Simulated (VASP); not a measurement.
# Relaxed cell of LaC2: a test of cutoff and mesh

How far does the relaxed cell of LaC2 depend on cutoff and k mesh? The starting structure is a measured crystal structure from the Crystallography Open Database. The first relaxation on each setting starts from this cell expanded by 3 % in volume.

Method: Kohn-Sham DFT with plane waves and PAW; PBEsol, in VASP 6.6.1.

## 1. Set-up

The structure is tetragonal, space group I4/mmm (No. 139). The conventional cell has a = 3.934 Å, b = 3.934 Å, c = 6.572 Å, α = 90.00°, β = 90.00°, γ = 90.00°. Nearest to La lie 10 C at 2.65 to 2.85 Å. C has 1 C at 1.27 Å and 5 La at 2.65 to 2.85 Å nearest. Farther neighbours are not listed.

As a file:

```xyz
3
Lattice="-1.9670 1.9670 3.2860 1.9670 -1.9670 3.2860 1.9670 1.9670 -3.2860" Properties=species:S:1:pos:R:3 pbc="T T T"
La    0.0000    0.0000    0.0000
C     0.0000    0.0000    3.9235
C     0.0000    0.0000    2.6485
```

## 2. Reference relaxation

This run starts from the cell of an earlier relaxation, which isn't shown; the restart sets up the plane waves anew.

Input file INCAR:

```
SYSTEM = LaC2
PREC = Accurate
ENCUT = 520
EDIFF = 1E-06
NELM = 100
ISMEAR = 1
SIGMA = 0.15
LREAL = .FALSE.
ALGO = Normal
GGA = PS
NBANDS = 15
LORBIT = 11
LWAVE = .FALSE.
LCHARG = .FALSE.
KPAR = 4
IBRION = 2
NSW = 50
ISIF = 3
EDIFFG = -0.006
```

Input file POSCAR:

```
LaC2
1.0
   -1.9449431804      1.9449431804      3.2644303454
    1.9449431804     -1.9449431804      3.2644303454
    1.9449431804      1.9449431804     -3.2644303454
La C
1 2
Direct
    0.0000000000      0.0000000000      0.0000000000
    0.5993532821      0.5993532821      0.0000000000
    0.4006467179      0.4006467179      0.0000000000
```

Input file KPOINTS:

```
Automatic mesh
0
Gamma
12 12 12
0 0 0
```

The projector-augmented-wave data sets are La and C (PBE family, release 64).

Command:

```console
$ mpirun -np 4 vasp_std
```

What it wrote:

```text
[banner, memory and clock lines left out]
running    4 mpi-ranks, on    1 nodes
 distrk:  each k-point on    1 cores,    4 groups
 distr:  one band on    1 cores,    1 groups

 POSCAR found type information on POSCAR LaC
 POSCAR found :  2 types and       3 ions
|                                                                             |
|               ----> ADVICE to this user running VASP <----                  |
|                                                                             |
|     You enforced a specific xc type in the INCAR file but a different       |
|     [... a line on the potential file left out ...]
|     I HOPE YOU KNOW WHAT YOU ARE DOING!                                     |
|                                                                             |

 LDA part: xc-table for (Slater+PW92), standard interpolation
 POSCAR, INCAR and KPOINTS ok, starting setup
 FFT: planning ... GRIDC
 FFT: planning ... GRID_SOFT
 FFT: planning ... GRID
 WAVECAR not read
 entering main loop
       N       E                     dE             d eps       ncg     rms          rms(c)
DAV:   1     0.157759414738E+03    0.15776E+03   -0.71838E+03  4986   0.171E+03
DAV:   2    -0.786728740023E+00   -0.15855E+03   -0.15175E+03  6845   0.256E+02
DAV:   3    -0.262077792166E+02   -0.25421E+02   -0.24300E+02  8233   0.126E+02
DAV:   4    -0.273477877826E+02   -0.11400E+01   -0.11362E+01  7374   0.282E+01
DAV:   5    -0.274292377877E+02   -0.81450E-01   -0.81359E-01  7801   0.630E+00    0.799E+00
DAV:   6    -0.250993363530E+02    0.23299E+01   -0.89590E+00  7763   0.181E+01    0.371E+00
DAV:   7    -0.250264037888E+02    0.72933E-01   -0.97242E-01  7708   0.642E+00    0.202E+00
DAV:   8    -0.250130985174E+02    0.13305E-01   -0.19415E-01  8711   0.447E+00    0.425E-01
DAV:   9    -0.250095586412E+02    0.35399E-02   -0.28912E-02  8436   0.138E+00    0.157E-01
DAV:  10    -0.250098806507E+02   -0.32201E-03   -0.31633E-03  7790   0.559E-01    0.573E-02
DAV:  11    -0.250100144145E+02   -0.13376E-03   -0.40569E-04  7973   0.153E-01    0.363E-02
DAV:  12    -0.250100704154E+02   -0.56001E-04   -0.24769E-04  7727   0.113E-01    0.136E-02
DAV:  13    -0.250100770102E+02   -0.65948E-05   -0.37014E-05  8694   0.423E-02    0.704E-03
DAV:  14    -0.250100780588E+02   -0.10487E-05   -0.10663E-05  7003   0.234E-02    0.150E-03
DAV:  15    -0.250100781347E+02   -0.75852E-07   -0.83491E-07  5584   0.115E-02
   1 F= -.25010078E+02 E0= -.25009953E+02  d E =-.250101E+02
 curvature:   0.00 expect dE= 0.000E+00 dE for cont linesearch  0.000E+00
 trial: gam= 0.00000 g(F)=  0.287E-09 g(S)=  0.300E-06 ort = 0.000E+00 (trialstep = 0.100E+01)
 search vector abs. value=  0.300E-06
 reached required accuracy - stopping structural energy minimisation
```

Elapsed: 35 s, on 4 MPI ranks of Intel Xeon Platinum 8488C (Sapphire Rapids), shared host; peak memory 1.1 GiB.

The logs omit lines about the potential files and the build; timing stands in the text.

From OUTCAR (step 2):

```text
ion  position               nearest neighbor table
   1  0.000  0.000  0.000-   2 2.62   3 2.62   2 2.83   3 2.83   2 2.83   2 2.83   2 2.83   3 2.83
                             3 2.83   3 2.83
   2  0.599  0.599  0.000-   3 1.30   1 2.62   1 2.83   1 2.83   1 2.83   1 2.83
   3  0.401  0.401  0.000-   2 1.30   1 2.62   1 2.83   1 2.83   1 2.83   1 2.83

  LATTYP: Found a body centered tetragonal cell.
 ALAT       =     3.8898863608
 C/A-ratio  =     1.6784193895

 Subroutine GETGRP returns: Found 16 space group operations
 (whereof 16 operations were pure point group operations)

The static configuration has the point symmetry D_4h.

 Found    163 irreducible k-points:

   k-points           NKPTS =    163   k-points in BZ     NKDIM =    163   number of bands    NBANDS=     15

   dimension x,y,z NGX =    32 NGY =   32 NGZ =   32
   dimension x,y,z NGXF=    64 NGYF=   64 NGZF=   64

   ENCUT  =  520.0 eV  38.22 Ry    6.18 a.u.   7.94  7.94  7.94*2*pi/ulx,y,z

   NELECT =      19.0000    total number of electrons

 k-points in reciprocal lattice and weights: Automatic mesh
   0.00000000  0.00000000  0.00000000       0.001
   0.08333333  0.00000000  0.00000000       0.005
   0.16666667  0.00000000  0.00000000       0.005
   0.25000000  0.00000000  0.00000000       0.005
   0.33333333 -0.00000000  0.00000000       0.005
   0.41666667  0.00000000  0.00000000       0.005
   0.50000000  0.00000000  0.00000000       0.002
   0.08333333  0.08333333  0.00000000       0.005
   0.16666667  0.08333333 -0.00000000       0.009
[...]
-0.41666667 -0.41666667  0.41666667       0.001
   0.50000000  0.50000000  0.50000000       0.001

 average (electrostatic) potential at core
       1 -96.0803       2 -47.1837       3 -47.1837

 E-fermi :   7.4258

 k-point     1 :       0.0000    0.0000    0.0000
  band No.  band energies     occupation
    ...
      7       2.6263      2.00000
      8       4.3035      2.00000
      9       4.3035      2.00000
     10       7.3034      1.98801
     11       7.3034      1.98801
     12       7.9713     -0.00000
     13       9.5643     -0.00000
     14      10.2596     -0.00000
     15      10.2637     -0.00000

 k-point     2 :       0.0833    0.0000    0.0000
  band No.  band energies     occupation
    ...
      7       3.0641      2.00000
      8       4.1704      2.00000
      9       4.1752      2.00000
     10       7.3288      1.87983
     11       7.4025      1.25941
     12       8.0814     -0.00000
     13       9.6610     -0.00000
     14      10.2640     -0.00000
     15      10.2750     -0.00000

 k-point     3 :       0.1667    0.0000    0.0000
  band No.  band energies     occupation
    ...
      6       1.7247      2.00000
      7       3.3980      2.00000
      8       3.8572      2.00000
      9       3.9853      2.00000
     10       7.4331      0.91789
     11       7.6815     -0.03666
     12       8.4054     -0.00000
     13       9.8677     -0.00000
     14      10.2442     -0.00000
     15      10.2873     -0.00000

  Total       -0.0029614     -0.0029614     -0.0010457      0.0000000      0.0000000      0.0000000
  in kB       -0.0960555     -0.0960555     -0.0339169      0.0000000      0.0000000      0.0000000
  external PRESSURE =      -0.0753427 kB  Pullay stress =       0.0000000 kB

  energy-cutoff  :      520.00
  volume of cell :       49.39
      direct lattice vectors                 reciprocal lattice vectors
    -1.944943180  1.944943180  3.264430345     0.000000000  0.257076919  0.153166080
     1.944943180 -1.944943180  3.264430345     0.257076919  0.000000000  0.153166080
     1.944943180  1.944943180 -3.264430345     0.257076919  0.257076919  0.000000000

 POSITION                                       TOTAL-FORCE (eV/Angst)
 -----------------------------------------------------------------------------------
      0.00000      0.00000      0.00000         0.000000      0.000000     -0.000000
      0.00000      0.00000      3.91309         0.000000      0.000000      0.000055
      0.00000      0.00000      2.61577        -0.000000     -0.000000     -0.000055
 -----------------------------------------------------------------------------------
    total drift:                                0.000000      0.000000      0.000000

  FREE ENERGIE OF THE ION-ELECTRON SYSTEM (eV)
  ---------------------------------------------------
  free  energy   TOTEN  =       -25.0100781347 eV

  energy  without entropy=      -25.0097024569  energy(sigma->0) =      -25.00995291

 reached required accuracy - stopping structural energy minimisation

 total charge
# of ion       s       p       d       f       tot
--------------------------------------------------
    1        2.026   5.670   0.670   0.165   8.531
    2        0.917   1.566   0.000   0.000   2.483
    3        0.917   1.566   0.000   0.000   2.483
--------------------------------------------------
tot          3.860   8.802   0.670   0.165  13.497

[... 3 further parts left out ...]
```

CONTCAR:

```
LaC2
   1.00000000000000
    -1.9449431803999999    1.9449431803999999    3.2644303454000001
     1.9449431803999999   -1.9449431803999999    3.2644303454000001
     1.9449431803999999    1.9449431803999999   -3.2644303454000001
  La              C
     1     2
Direct
     0.0000000000000000    0.0000000000000000    0.0000000000000000
     0.5993532820999974    0.5993532820999974    0.0000000000000000
     0.4006467179000026    0.4006467179000026    0.0000000000000000
```

This run has no spin polarisation. Its electron count is odd, so without a moment it is a metal by construction. The PAW data sets were made with PBE, which is usual practice but a small mismatch for other functionals. The run keeps the 16 symmetry operations of its start, so it cannot find a distortion of lower symmetry.

The reference relaxation ends at 16.465 Å³ an atom. Pressures at 0.985 and 1.015 times this volume, from two more relaxations that aren't shown, give a bulk modulus of 98.9 GPa.

## 3. Relaxation with a cutoff of 400 eV

Against step 2 the input has ENCUT = 400. This run starts from the cell of an earlier relaxation, which isn't shown; the restart sets up the plane waves anew.

INCAR: that of step 2 with these lines changed.

```diff
@@ -2,3 +2,3 @@
 PREC = Accurate
-ENCUT = 520
+ENCUT = 400
 EDIFF = 1E-06
```

Input file POSCAR:

```
LaC2
1.0
   -1.9406727417      1.9406727417      3.2610515843
    1.9406727417     -1.9406727417      3.2610515843
    1.9406727417      1.9406727417     -3.2610515843
La C
1 2
Direct
    0.0000000000      0.0000000000      0.0000000000
    0.5994411464      0.5994411464      0.0000000000
    0.4005588536      0.4005588536      0.0000000000
```

KPOINTS is that of step 2.

Command:

```console
$ mpirun -np 4 vasp_std
```

What it wrote:

```text
[banner, memory and clock lines left out]
running    4 mpi-ranks, on    1 nodes
[...]
[... a notice as in an earlier step ...]

 LDA part: xc-table for (Slater+PW92), standard interpolation
 POSCAR, INCAR and KPOINTS ok, starting setup
[...]
entering main loop
       N       E                     dE             d eps       ncg     rms          rms(c)
DAV:   1     0.145271475577E+03    0.14527E+03   -0.60264E+03  4986   0.136E+03
DAV:   2    -0.344043343491E+01   -0.14871E+03   -0.14282E+03  6851   0.246E+02
DAV:   3    -0.263315272904E+02   -0.22891E+02   -0.21647E+02  8249   0.115E+02
DAV:   4    -0.273466063240E+02   -0.10151E+01   -0.10102E+01  7374   0.253E+01
[...]
DAV:  12    -0.250216237349E+02   -0.34443E-04   -0.15013E-04  8119   0.858E-02    0.108E-02
DAV:  13    -0.250216282921E+02   -0.45572E-05   -0.28065E-05  8526   0.354E-02    0.477E-03
DAV:  14    -0.250216284808E+02   -0.18867E-06   -0.39748E-06  7993   0.125E-02
   1 F= -.25021628E+02 E0= -.25021503E+02  d E =-.250216E+02
[... from here on, the cycles between the ionic steps are left out ...]
   2 F= -.25021702E+02 E0= -.25021575E+02  d E =-.736092E-04
   3 F= -.25021773E+02 E0= -.25021646E+02  d E =-.144140E-03
   4 F= -.25021395E+02 E0= -.25021309E+02  d E =0.378047E-03
   5 F= -.25021791E+02 E0= -.25021672E+02  d E =-.184316E-04
[...]
reached required accuracy - stopping structural energy minimisation
```

Wall time 59 s (4 MPI ranks); peak memory 0.94 GiB.

Parts of OUTCAR (step 3):

```text
  Total       -0.0044565     -0.0044565      0.0122346      0.0000000      0.0000000      0.0000000
  in kB       -0.1457943     -0.1457943      0.4002527      0.0000000      0.0000000      0.0000000
  external PRESSURE =       0.0362214 kB  Pullay stress =       0.0000000 kB

 POSITION                                       TOTAL-FORCE (eV/Angst)
 -----------------------------------------------------------------------------------
      0.00000      0.00000      0.00000        -0.000000     -0.000000      0.000000
      0.00000      0.00000      3.90722        -0.000000     -0.000000     -0.004302
      0.00000      0.00000      2.61008         0.000000      0.000000      0.004302
 -----------------------------------------------------------------------------------
    total drift:                                0.000000      0.000000     -0.000000

  FREE ENERGIE OF THE ION-ELECTRON SYSTEM (eV)
  ---------------------------------------------------
  free  energy   TOTEN  =       -25.0217910529 eV

  energy  without entropy=      -25.0214343432  energy(sigma->0) =      -25.02167215

[... 2 parts as in an earlier step ...]

[... 2 further parts left out ...]
[key lines of the parts left out:]
E-fermi :   7.4942
```

With a cutoff of 400 eV the cell ends at 16.325 Å³ an atom, -0.85 % from the reference; the bulk modulus is 102.1 GPa against 98.9 GPa.

## 4. Relaxation with a 7×7×7 mesh

Against step 2 the input has a 7×7×7 mesh. This run starts from the cell of an earlier relaxation, which isn't shown; the restart sets up the plane waves anew.

INCAR: that of step 3 with these lines changed.

```diff
@@ -2,3 +2,3 @@
 PREC = Accurate
-ENCUT = 400
+ENCUT = 520
 EDIFF = 1E-06
```

Input file POSCAR:

```
LaC2
1.0
   -1.9433402622      1.9433402622      3.2692784510
    1.9433402622     -1.9433402622      3.2692784510
    1.9433402622      1.9433402622     -3.2692784510
La C
1 2
Direct
    0.0000000000      0.0000000000      0.0000000000
    0.5991418834      0.5991418834      0.0000000000
    0.4008581166      0.4008581166      0.0000000000
```

Input file KPOINTS:

```
Automatic mesh
0
Gamma
7 7 7
0 0 0
```

Command:

```console
$ mpirun -np 4 vasp_std
```

What it wrote:

```text
[... set-up lines as in an earlier step ...]
 entering main loop
       N       E                     dE             d eps       ncg     rms          rms(c)
DAV:   1     0.157050529427E+03    0.15705E+03   -0.71988E+03  1232   0.167E+03
DAV:   2    -0.177546604061E+01   -0.15883E+03   -0.15201E+03  1711   0.257E+02
DAV:   3    -0.261235685057E+02   -0.24348E+02   -0.22436E+02  2043   0.124E+02
DAV:   4    -0.273644968597E+02   -0.12409E+01   -0.12393E+01  1903   0.289E+01
[...]
DAV:  13    -0.250074624955E+02   -0.52141E-05   -0.31709E-05  2245   0.394E-02    0.946E-03
DAV:  14    -0.250074649256E+02   -0.24301E-05   -0.18044E-05  1735   0.342E-02    0.169E-03
DAV:  15    -0.250074650374E+02   -0.11177E-06   -0.10350E-06  1445   0.125E-02
   1 F= -.25007465E+02 E0= -.25007253E+02  d E =-.250075E+02
[...]
reached required accuracy - stopping structural energy minimisation
```

Run time: 15 s. Hardware: 4 MPI ranks; peak memory 0.78 GiB.

OUTCAR, selected parts (step 4):

```text
  Total       -0.0036310     -0.0036310      0.0009053      0.0000000     -0.0000000     -0.0000000
  in kB       -0.1177957     -0.1177957      0.0293700      0.0000000     -0.0000000     -0.0000000
  external PRESSURE =      -0.0687404 kB  Pullay stress =       0.0000000 kB

 POSITION                                       TOTAL-FORCE (eV/Angst)
 -----------------------------------------------------------------------------------
      0.00000      0.00000      0.00000        -0.000000     -0.000000     -0.000000
      0.00000      0.00000      3.91752         0.000000      0.000000      0.001616
      0.00000      0.00000      2.62103        -0.000000     -0.000000     -0.001616
 -----------------------------------------------------------------------------------
    total drift:                                0.000000      0.000000      0.000000

  FREE ENERGIE OF THE ION-ELECTRON SYSTEM (eV)
  ---------------------------------------------------
  free  energy   TOTEN  =       -25.0074650374 eV

  energy  without entropy=      -25.0068296297  energy(sigma->0) =      -25.00725323

[... 1 part as in an earlier step ...]

[... 3 further parts left out ...]
[key lines of the parts left out:]
E-fermi :   7.3978
```

With a 7×7×7 mesh the cell ends at 16.462 Å³ an atom, -0.02 % from the reference; the bulk modulus is 99.0 GPa against 98.9 GPa.

(Part 1 of 2 ends here.)

[Lines on the potential files, build, host, timing and source positions are cut from VASP's logs without a mark.]

[Logs are printed without paths, hosts, clocks, repeated set-up lines and the standing remarks that a program may print on its own settings, such as how far it seeks lower states.]

[Hosts, paths, dates, database ids (printed as entryN), source tags and the programs' standing remarks are cut or masked in the printed files.]
